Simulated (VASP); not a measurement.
# YHg (Pm-3m) in VASP: further runs

Runs on YHg. Level: r2SCAN. Tasks: single point.

Everything below comes from runs of VASP 6.6.1. Logs are shortened: lines on timing, memory, paths and dates and some standing lists are left out, and cuts for length are marked.

**1. The cell of the first run**

The structure is cubic, space group Pm-3m (No. 221). The conventional cell has a = 3.705 Å, b = 3.705 Å, c = 3.705 Å, α = 90.00°, β = 90.00°, γ = 90.00°. Y (site symmetry m-3m) has 8 Hg at 3.21 Å and 6 Y at 3.71 Å within 4.2 Å. Within 4.2 Å of Hg (site symmetry m-3m) lie 8 Y at 3.21 Å and 6 Hg at 3.71 Å.

**2. Single point, r2SCAN**

Contents of POSCAR:

```
YHg
1.0
    3.7051673184      0.0000000000      0.0000000000
    0.0000000000      3.7051673184      0.0000000000
    0.0000000000      0.0000000000      3.7051673184
Y Hg
1 1
Direct
    0.5000000000      0.5000000000      0.5000000000
    0.0000000000      0.0000000000      0.0000000000
```

Contents of INCAR.step1:

```
  PREC = Accurate
  ENCUT = 520
  ISMEAR = -1
  SIGMA = 0.1
  LREAL = F
  LASPH = T
  NELM = 80
  NBANDS = 18
  GGA = PE
  ALGO = Normal
  EDIFF = 1E-4
  LWAVE = T
  LCHARG = F
```

Contents of INCAR.step2:

```
  PREC = Accurate
  ENCUT = 520
  EDIFF = 1E-6
  ISMEAR = -1
  SIGMA = 0.1
  LREAL = F
  LASPH = T
  NELM = 80
  ALGO = Normal
  ISIF = 2
  LWAVE = F
  LCHARG = F
  METAGGA = R2SCAN
  LMIXTAU = T
  NBANDS = 18
  ISTART = 1
```

Contents of KPOINTS:

```
Automatic mesh
0
Gamma
  9 9 9
```

Potentials or basis: VASP PAW PBE potentials, release 64 (Y_sv, Hg).

Command:

```sh
> cat potpaw_PBE.64/Y_sv/POTCAR potpaw_PBE.64/Hg/POTCAR > POTCAR
> cp INCAR.step1 INCAR
> mpirun -np 1 vasp_std > vasp.out
> cp INCAR.step2 INCAR
> mpirun -np 1 vasp_std > vasp.out
```

OUTCAR:

```text
PREC = Accurate
   ENCUT = 520
   EDIFF = 1E-6
   ISMEAR = -1
   LREAL = F
   LASPH = T
   NELM = 80
   ISIF = 2
   METAGGA = R2SCAN
   ISTART = 1

 ion  position               nearest neighbor table
   1  0.500  0.500  0.500-   2 3.21   2 3.21   2 3.21   2 3.21   2 3.21   2 3.21   2 3.21   2 3.21

   2  0.000  0.000  0.000-   1 3.21   1 3.21   1 3.21   1 3.21   1 3.21   1 3.21   1 3.21   1 3.21

  LATTYP: Found a simple cubic cell.
 ALAT       =     3.7051673184

  Lattice vectors:

 A1 = (   3.7051673184,   0.0000000000,   0.0000000000)
 A2 = (   0.0000000000,   3.7051673184,   0.0000000000)
 A3 = (   0.0000000000,   0.0000000000,   3.7051673184)

Analysis of symmetry for initial positions (statically):
=====================================================================
 Subroutine PRICEL returns:
 Original cell was already a primitive cell.

 Routine SETGRP: Setting up the symmetry group for a
 simple cubic supercell.

 Subroutine GETGRP returns: Found 48 space group operations
 (whereof 48 operations were pure point group operations)
 out of a pool of 48 trial point group operations.

The static configuration has the point symmetry O_h .

Analysis of symmetry for dynamics (positions and initial velocities):
=====================================================================
 Subroutine PRICEL returns:
 Original cell was already a primitive cell.

 Routine SETGRP: Setting up the symmetry group for a
 simple cubic supercell.

 Subroutine GETGRP returns: Found 48 space group operations
 (whereof 48 operations were pure point group operations)
 out of a pool of 48 trial point group operations.

The dynamic configuration has the point symmetry O_h .

 Subroutine INISYM returns: Found 48 space group operations
 (whereof 48 operations are pure point group operations),
 and found     1 'primitive' translations

----------------------------------------------------------------------------------------

                                     Primitive cell

  volume of cell :      50.8655

  direct lattice vectors                    reciprocal lattice vectors
     3.705167318  0.000000000  0.000000000     0.269893345  0.000000000  0.000000000
     0.000000000  3.705167318  0.000000000     0.000000000  0.269893345  0.000000000
     0.000000000  0.000000000  3.705167318     0.000000000  0.000000000  0.269893345

  length of vectors
     3.705167318  3.705167318  3.705167318     0.269893345  0.269893345  0.269893345
[... 79 lines left out ...]
   ENCUT  =  520.0 eV  38.22 Ry    6.18 a.u.   6.89  6.89  6.89*2*pi/ulx,y,z
   NELM   =     80;   NELMIN=  2; NELMDL=  0     # of ELM steps
   EDIFF  = 0.1E-05   stopping-criterion for ELM
   LREAL  =      F    real-space projection
   EDIFFG = 0.1E-04   stopping-criterion for IOM
   NSW    =      0    number of steps for IOM
   IBRION =     -1    ionic relax: 0-MD 1-quasi-New 2-CG
   NFREE  =      0    steps in history (QN), initial steepest desc. (CG)
   ISIF   =      2    stress and relaxation
   ISYM   =      2    0-nonsym 1-usesym 2-fastsym
   POTIM  = 0.5000    time-step for ionic-motion
   TEBEG  =    0.0;   TEEND  =   0.0 temperature during run
   PSTRESS=    0.0 pullay stress
   NELECT =      23.0000    total number of electrons
   NUPDOWN=      -1.0000    fix difference up-down
   EMIN   =  10.00;   EMAX   =-10.00  energy-range for DOS
   EFERMI =   0.00;   METHOD = LEGACY
   ISMEAR =    -1;   SIGMA  =   0.10  broadening in eV -4-tet -1-fermi 0-gaus
   EFERMI_NEDOS =   21; number of points for ismear=-14 and -15
   IALGO  =     38    algorithm
   IMIX   =      4    mixing-type and parameters
     AMIX     =   0.40;   BMIX     =  1.00
     AMIX_MAG =   1.60;   BMIX_MAG =  1.00
  volume/ion in A,a.u.               =      25.43       171.63
  Fermi-wavevector in a.u.,A,eV,Ry     =   1.256540  2.374516 21.482137  1.578893
  Thomas-Fermi vector in A             =   2.390243
   LORBIT       =      0    0 simple, 1 ext, 2 COOP (PROOUT), +10 PAW based schemes
   METAGGA = R2SCAN    functional components
   LHFCALC =     F    Hartree Fock is set to
   AEXX    =    0.0000 exact exchange contribution
   IVDW    =     0    specifies the selected vdW correction
   LEPSILON=     F    determine dielectric tensor
   LRPA    =     F    only Hartree local field effects (RPA)
 non-spin polarized calculation
  energy-cutoff  :      520.00
  volume of cell :       50.87
 maximum number of plane-waves:      1385
 NGX is ok and might be reduce to    28
   NGX = 13   NGY = 13   NGZ = 13

 number of electron      23.0000006 magnetization

 Free energy of the ion-electron system (eV)
  ---------------------------------------------------
  ext. energy  EPLUGINS =         0.00000000
  ---------------------------------------------------
  free energy    TOTEN  =       -70.88222788 eV

  energy without entropy =      -70.83592883  energy(sigma->0) =      -70.85907835

 E-fermi :   3.9639     XC(G=0): -11.2840

 val. band max:        3.9620190396   @ k =   0.2222   0.2222   0.0000
 cond. band min:       4.0812465192   @ k =   0.3333   0.2222   0.1111
 fundamental gap:      0.1192274796
 Fermi energy:         3.9638676994

 k-point     1 :       0.0000    0.0000    0.0000
  band No.  band energies     occupation
      1     -40.9298      2.00000
      2     -20.1469      2.00000
      3     -20.1469      2.00000
      4     -20.1469      2.00000
      5      -4.4093      2.00000
      6      -4.1980      2.00000
[... 481 lines left out ...]
      5      -4.0840      2.00000
      6      -3.9503      2.00000
[... 10 lines left out ...]
     17       9.1474      0.00000
     18      11.3982      0.00000

 [... further k-points ...]

------------------------ aborting loop because EDIFF is reached ----------------------------------------

  FORCE on cell =-STRESS in cart. coord.  units (eV):
  Direction    XX          YY          ZZ          XY          YZ          ZX
  --------------------------------------------------------------------------------------
  -------------------------------------------------------------------------------------
  Total       -0.0007228     -0.0007228     -0.0007228     -0.0000000      0.0000000     -0.0000000
  in kB       -0.0227673     -0.0227673     -0.0227673     -0.0000000      0.0000000     -0.0000000
  external PRESSURE =      -0.0227673 kB  Pullay stress =       0.0000000 kB

 VOLUME and BASIS-vectors are now :
 -----------------------------------------------------------------------------
  energy-cutoff  :      520.00
  volume of cell :       50.87
      direct lattice vectors                 reciprocal lattice vectors
     3.705167318  0.000000000  0.000000000     0.269893345  0.000000000  0.000000000
     0.000000000  3.705167318  0.000000000     0.000000000  0.269893345  0.000000000
     0.000000000  0.000000000  3.705167318     0.000000000  0.000000000  0.269893345

 POSITION                                       TOTAL-FORCE (eV/Angst)
 -----------------------------------------------------------------------------------
      1.85258      1.85258      1.85258         0.000000      0.000000      0.000000
      0.00000      0.00000      0.00000         0.000000      0.000000      0.000000
 -----------------------------------------------------------------------------------
    total drift:                               -0.000000      0.000000      0.000000

  FREE ENERGIE OF THE ION-ELECTRON SYSTEM (eV)
  ---------------------------------------------------
  free  energy   TOTEN  =       -70.8822278757 eV

  energy  without entropy=      -70.8359288258  energy(sigma->0) =      -70.85907835
```

OSZICAR.step1:

```text
N       E                     dE             d eps       ncg     rms          rms(c)
DAV:   1     0.136274743048E+03    0.13627E+03   -0.11798E+04  1268   0.121E+03
DAV:   2    -0.160043383718E+01   -0.13788E+03   -0.13385E+03  1332   0.307E+02
DAV:   3    -0.800842885712E+01   -0.64080E+01   -0.63502E+01  1974   0.541E+01
DAV:   4    -0.813337543742E+01   -0.12495E+00   -0.12472E+00  1528   0.567E+00
DAV:   5    -0.813529044849E+01   -0.19150E-02   -0.19144E-02  1640   0.541E-01    0.277E+01
DAV:   6    -0.776408174733E+01    0.37121E+00   -0.63140E-01  1402   0.700E+00    0.171E+01
DAV:   7    -0.769954551967E+01    0.64536E-01   -0.49612E-01  1446   0.454E+00    0.266E+00
DAV:   8    -0.769417149263E+01    0.53740E-02   -0.37692E-02  1408   0.136E+00    0.460E-01
DAV:   9    -0.769296294847E+01    0.12085E-02   -0.76458E-03  1490   0.600E-01    0.112E-01
DAV:  10    -0.769296455871E+01   -0.16102E-05   -0.34207E-04  1398   0.112E-01
   1 F= -.76929646E+01 E0= -.76617354E+01  d E =-.624584E-01
```

It took 3 min on 1 thread of Intel Xeon 8259CL, shared host; peak memory 0.2 GiB.

What came out:

```yaml
Free_energy: -70.8822 eV
Pressure: 0.0 GPa
Band_gap_on_the_k_mesh: zero (an odd number of electrons rules out a gap without spin polarisation)
```

Levels at points of the mesh, in eV from the Fermi level:
```
           k point  band 8  band 9  band 10  band 11  band 12  band 13  band 14  band 15  band 16  band 17
(0.00, 0.00, 0.00)   -7.56   -7.56    -7.56     0.41     0.41     3.98     3.98     3.98     4.49     4.49
```

Caveat: the PAW data sets were made with another functional, which shifts forces and pressure a little; spin-orbit coupling is left out, which moves the levels of the heavy elements.

**3. Single point, r2SCAN**

Contents of POSCAR:

```
YHg
1.0
    3.7051673200      0.0000000000      0.0000000000
    0.0000000000      3.7051673200      0.0000000000
    0.0000000000      0.0000000000      3.7051673200
Y Hg
1 1
Direct
    0.5000000000      0.5000000000      0.5000000000
    0.0000000000      0.0000000000      0.0000000000
```

Contents of INCAR.step1:

```
SYSTEM = YHg
PREC = Accurate
ENCUT = 520
ISMEAR = -1
SIGMA = 0.1
LREAL = .False.
LASPH = .True.
NELM = 80
NBANDS = 18
GGA = PE
ALGO = Normal
EDIFF = 1E-4
LWAVE = .True.
LCHARG = .False.
```

Contents of INCAR.step2:

```
SYSTEM = YHg
PREC = Accurate
ENCUT = 520
EDIFF = 1E-6
ISMEAR = -1
SIGMA = 0.1
LREAL = .False.
LASPH = .True.
NELM = 80
ALGO = Normal
ISIF = 2
LWAVE = .False.
LCHARG = .False.
METAGGA = R2SCAN
LMIXTAU = .True.
NBANDS = 18
ISTART = 1
```

Contents of KPOINTS:

```
Automatic mesh
0
Gamma
  9 9 9
  0 0 0
```

Potentials or basis: VASP PAW PBE potentials, release 64 (Y_sv, Hg).

Command:

```sh
> cat potpaw_PBE.64/Y_sv/POTCAR potpaw_PBE.64/Hg/POTCAR > POTCAR
> cp INCAR.step1 INCAR
> mpirun -np 1 vasp_std > vasp.out
> cp INCAR.step2 INCAR
> mpirun -np 1 vasp_std > vasp.out
```

Run time: 2.7 min. Hardware: 1 thread of Intel Xeon 8259CL, shared host; peak memory 0.2 GiB.

Results (log left out):

| Item | Value |
| --- | --- |
| Free energy | -70.8822 eV |
| Pressure | 0.0 GPa |
| Band gap on the k mesh | zero (an odd number of electrons rules out a gap without spin polarisation) |

Levels at points of the mesh, in eV from the Fermi level:
```csv
k point,band 9,band 10,band 11,band 12,band 13,band 14,band 15,band 16
"(0.00, 0.00, 0.00)",-7.56,-7.56,0.41,0.41,3.98,3.98,3.98,4.49
```

Caveat: the PAW data sets were made with another functional, which shifts forces and pressure a little; spin-orbit coupling is left out, which moves the levels of the heavy elements.

**4. Single point, r2SCAN**

This run uses another cell than the first one, of 25.94 Å³/atom.

Contents of POSCAR:

```
YHg
1.0
    3.7297055700      0.0000000000      0.0000000000
    0.0000000000      3.7297055700      0.0000000000
    0.0000000000      0.0000000000      3.7297055700
Y Hg
1 1
Direct
    0.5000000000      0.5000000000      0.5000000000
    0.0000000000      0.0000000000      0.0000000000
```

Contents of INCAR.step1:

```
  PREC = Accurate
  ENCUT = 520
  ISMEAR = -1
  SIGMA = 0.1
  LREAL = F
  LASPH = T
  NELM = 100
  NBANDS = 18
  GGA = PE
  ALGO = Normal
  EDIFF = 1E-4
  LWAVE = T
  LCHARG = F
```

Contents of INCAR.step2:

```
  PREC = Accurate
  ENCUT = 520
  EDIFF = 1E-6
  ISMEAR = -1
  SIGMA = 0.1
  LREAL = F
  LASPH = T
  NELM = 100
  ALGO = Normal
  ISIF = 2
  LWAVE = F
  LCHARG = F
  METAGGA = R2SCAN
  LMIXTAU = T
  NBANDS = 18
  ISTART = 1
```

Contents of KPOINTS:

```
Automatic mesh
0
Gamma
  9 9 9
```

Command:

```sh
> cat potpaw_PBE.64/Y_sv/POTCAR potpaw_PBE.64/Hg/POTCAR > POTCAR
> cp INCAR.step1 INCAR
> mpirun -np 1 vasp_std > vasp.out
> cp INCAR.step2 INCAR
> mpirun -np 1 vasp_std > vasp.out
```

Wall time 3.4 min (1 thread of Intel Xeon 8259CL, shared host); peak memory 0.2 GiB.

Results (log left out):

* Free energy: -70.8781 eV
* Pressure: -1.4 GPa
* Band gap on the k mesh: zero (an odd number of electrons rules out a gap without spin polarisation)

Levels at points of the mesh, in eV from the Fermi level:
```
           k point  band 8  band 9  band 10  band 11  band 12  band 13  band 14  band 15  band 16  band 17
(0.00, 0.00, 0.00)   -7.52   -7.52    -7.52     0.40     0.40     3.90     3.90     3.90     4.43     4.43
```

Caveat: the PAW data sets were made with another functional, which shifts forces and pressure a little; spin-orbit coupling is left out, which moves the levels of the heavy elements.

**5. Single point, r2SCAN**

This run uses another cell than the first one, of 26.45 Å³/atom.

Contents of POSCAR:

```
YHg
1.0
    3.7539251100      0.0000000000      0.0000000000
    0.0000000000      3.7539251100      0.0000000000
    0.0000000000      0.0000000000      3.7539251100
Y Hg
1 1
Direct
    0.5000000000      0.5000000000      0.5000000000
    0.0000000000      0.0000000000      0.0000000000
```

Contents of INCAR.step1:

```
SYSTEM = YHg
PREC = Accurate ; ENCUT = 520
ISMEAR = -1 ; SIGMA = 0.1
LREAL = .FALSE. ; LASPH = .TRUE.
NELM = 100 ; NBANDS = 18
GGA = PE ; ALGO = Normal
EDIFF = 1E-4 ; LWAVE = .TRUE.
LCHARG = .FALSE.
```

Contents of INCAR.step2:

```
SYSTEM = YHg
PREC = Accurate ; ENCUT = 520
EDIFF = 1E-7 ; ISMEAR = -1
SIGMA = 0.1 ; LREAL = .FALSE.
LASPH = .TRUE. ; NELM = 100
ALGO = Normal ; ISIF = 2
LWAVE = .FALSE. ; LCHARG = .FALSE.
METAGGA = R2SCAN ; LMIXTAU = .TRUE.
NBANDS = 18 ; ISTART = 1
```

Contents of KPOINTS:

```
Automatic mesh
0
G
  9 9 9
  0 0 0
```

Command:

```sh
> cat potpaw_PBE.64/Y_sv/POTCAR potpaw_PBE.64/Hg/POTCAR > POTCAR
> cp INCAR.step1 INCAR
> mpirun -np 1 vasp_std > vasp.out
> cp INCAR.step2 INCAR
> mpirun -np 1 vasp_std > vasp.out
```

Run time: 3.7 min. Hardware: 1 thread of Intel Xeon 8259CL, shared host; peak memory 0.21 GiB.

It converged, with:

```yaml
Free_energy: -70.8656 eV
Pressure: -2.6 GPa
Band_gap_on_the_k_mesh: zero (an odd number of electrons rules out a gap without spin polarisation)
```

Levels at points of the mesh, in eV from the Fermi level:
```tsv
k point	band 10	band 11	band 12	band 13	band 14	band 15
(0.00, 0.00, 0.00)	-7.47	0.40	0.40	3.82	3.82	3.82
```

Caveat: the PAW data sets were made with another functional, which shifts forces and pressure a little; spin-orbit coupling is left out, which moves the levels of the heavy elements.

(Continued in part 2 of 2.)
